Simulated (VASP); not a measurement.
SbPb under changes of volume

One of the cells (30.949 Å³/atom); the others are scaled copies at fixed shape and fractional positions:

```
Pb Sb
1.0
     2.08957   -2.69808    0.00000
     2.08957    2.69808    0.00000
     0.00000    0.00000    5.48959
Pb Sb
1 1
Cartesian
  0.0000 0.0000 0.0000
  2.0896 0.0000 2.7448
```

The cell comes from a database or a generator and needn't be the stable form of this composition.

```yaml
Program: VASP 6.6.1
Functional: PBE
Potentials_or_basis: VASP PAW PBE potentials, release 64 (Pb_d, Sb)
Cutoff: 520 eV
k_mesh: 8 × 8 × 5
Occupations: fermi-dirac, width 0.05 eV
Spin: no spin polarisation
```

| volume (Å³/atom) | energy over the lowest point (meV/atom) | pressure (GPa) |
| --- | --- | --- |
| 28.522 | 9.52 | 2.4 |
| 29.129 | 2.64 | 1.2 |
| 29.736 | 0.00 | 0.2 |
| 30.949 | 5.54 | -1.6 |
| 31.556 | ? | ? |
| 32.163 | 22.97 | -3.0 |

Q: What does the run at 31.556 Å³/atom give?

A: Energy over the lowest point 12.93 meV/atom; pressure -2.3 GPa.

Worked out: A Birch-Murnaghan fit of order 3 (a polynomial in V^(-2/3)) to the other rows has its minimum at 29.85 Å³/atom with B0 = V·E''(V) = 48 GPa and B' = 4.8 at fixed shape and positions, which overstates the stiffness. It gives 12.94 meV/atom at 31.556 Å³/atom, against the run's 12.93, and -dE/dV = -2.3 GPa, against -2.3.

Energies are extrapolated to zero smearing.

Timing: 6 timed runs behind this (PBE equation of state; inputs of 2 atoms) needed 28 to 40 s of wall time each (median 30 s), on one MPI rank of Intel Xeon 6975P-C (Granite Rapids). Launch command: `mpirun -np 1 vasp_std > vasp.out`. The hosts were shared with other jobs, which can slow a run.
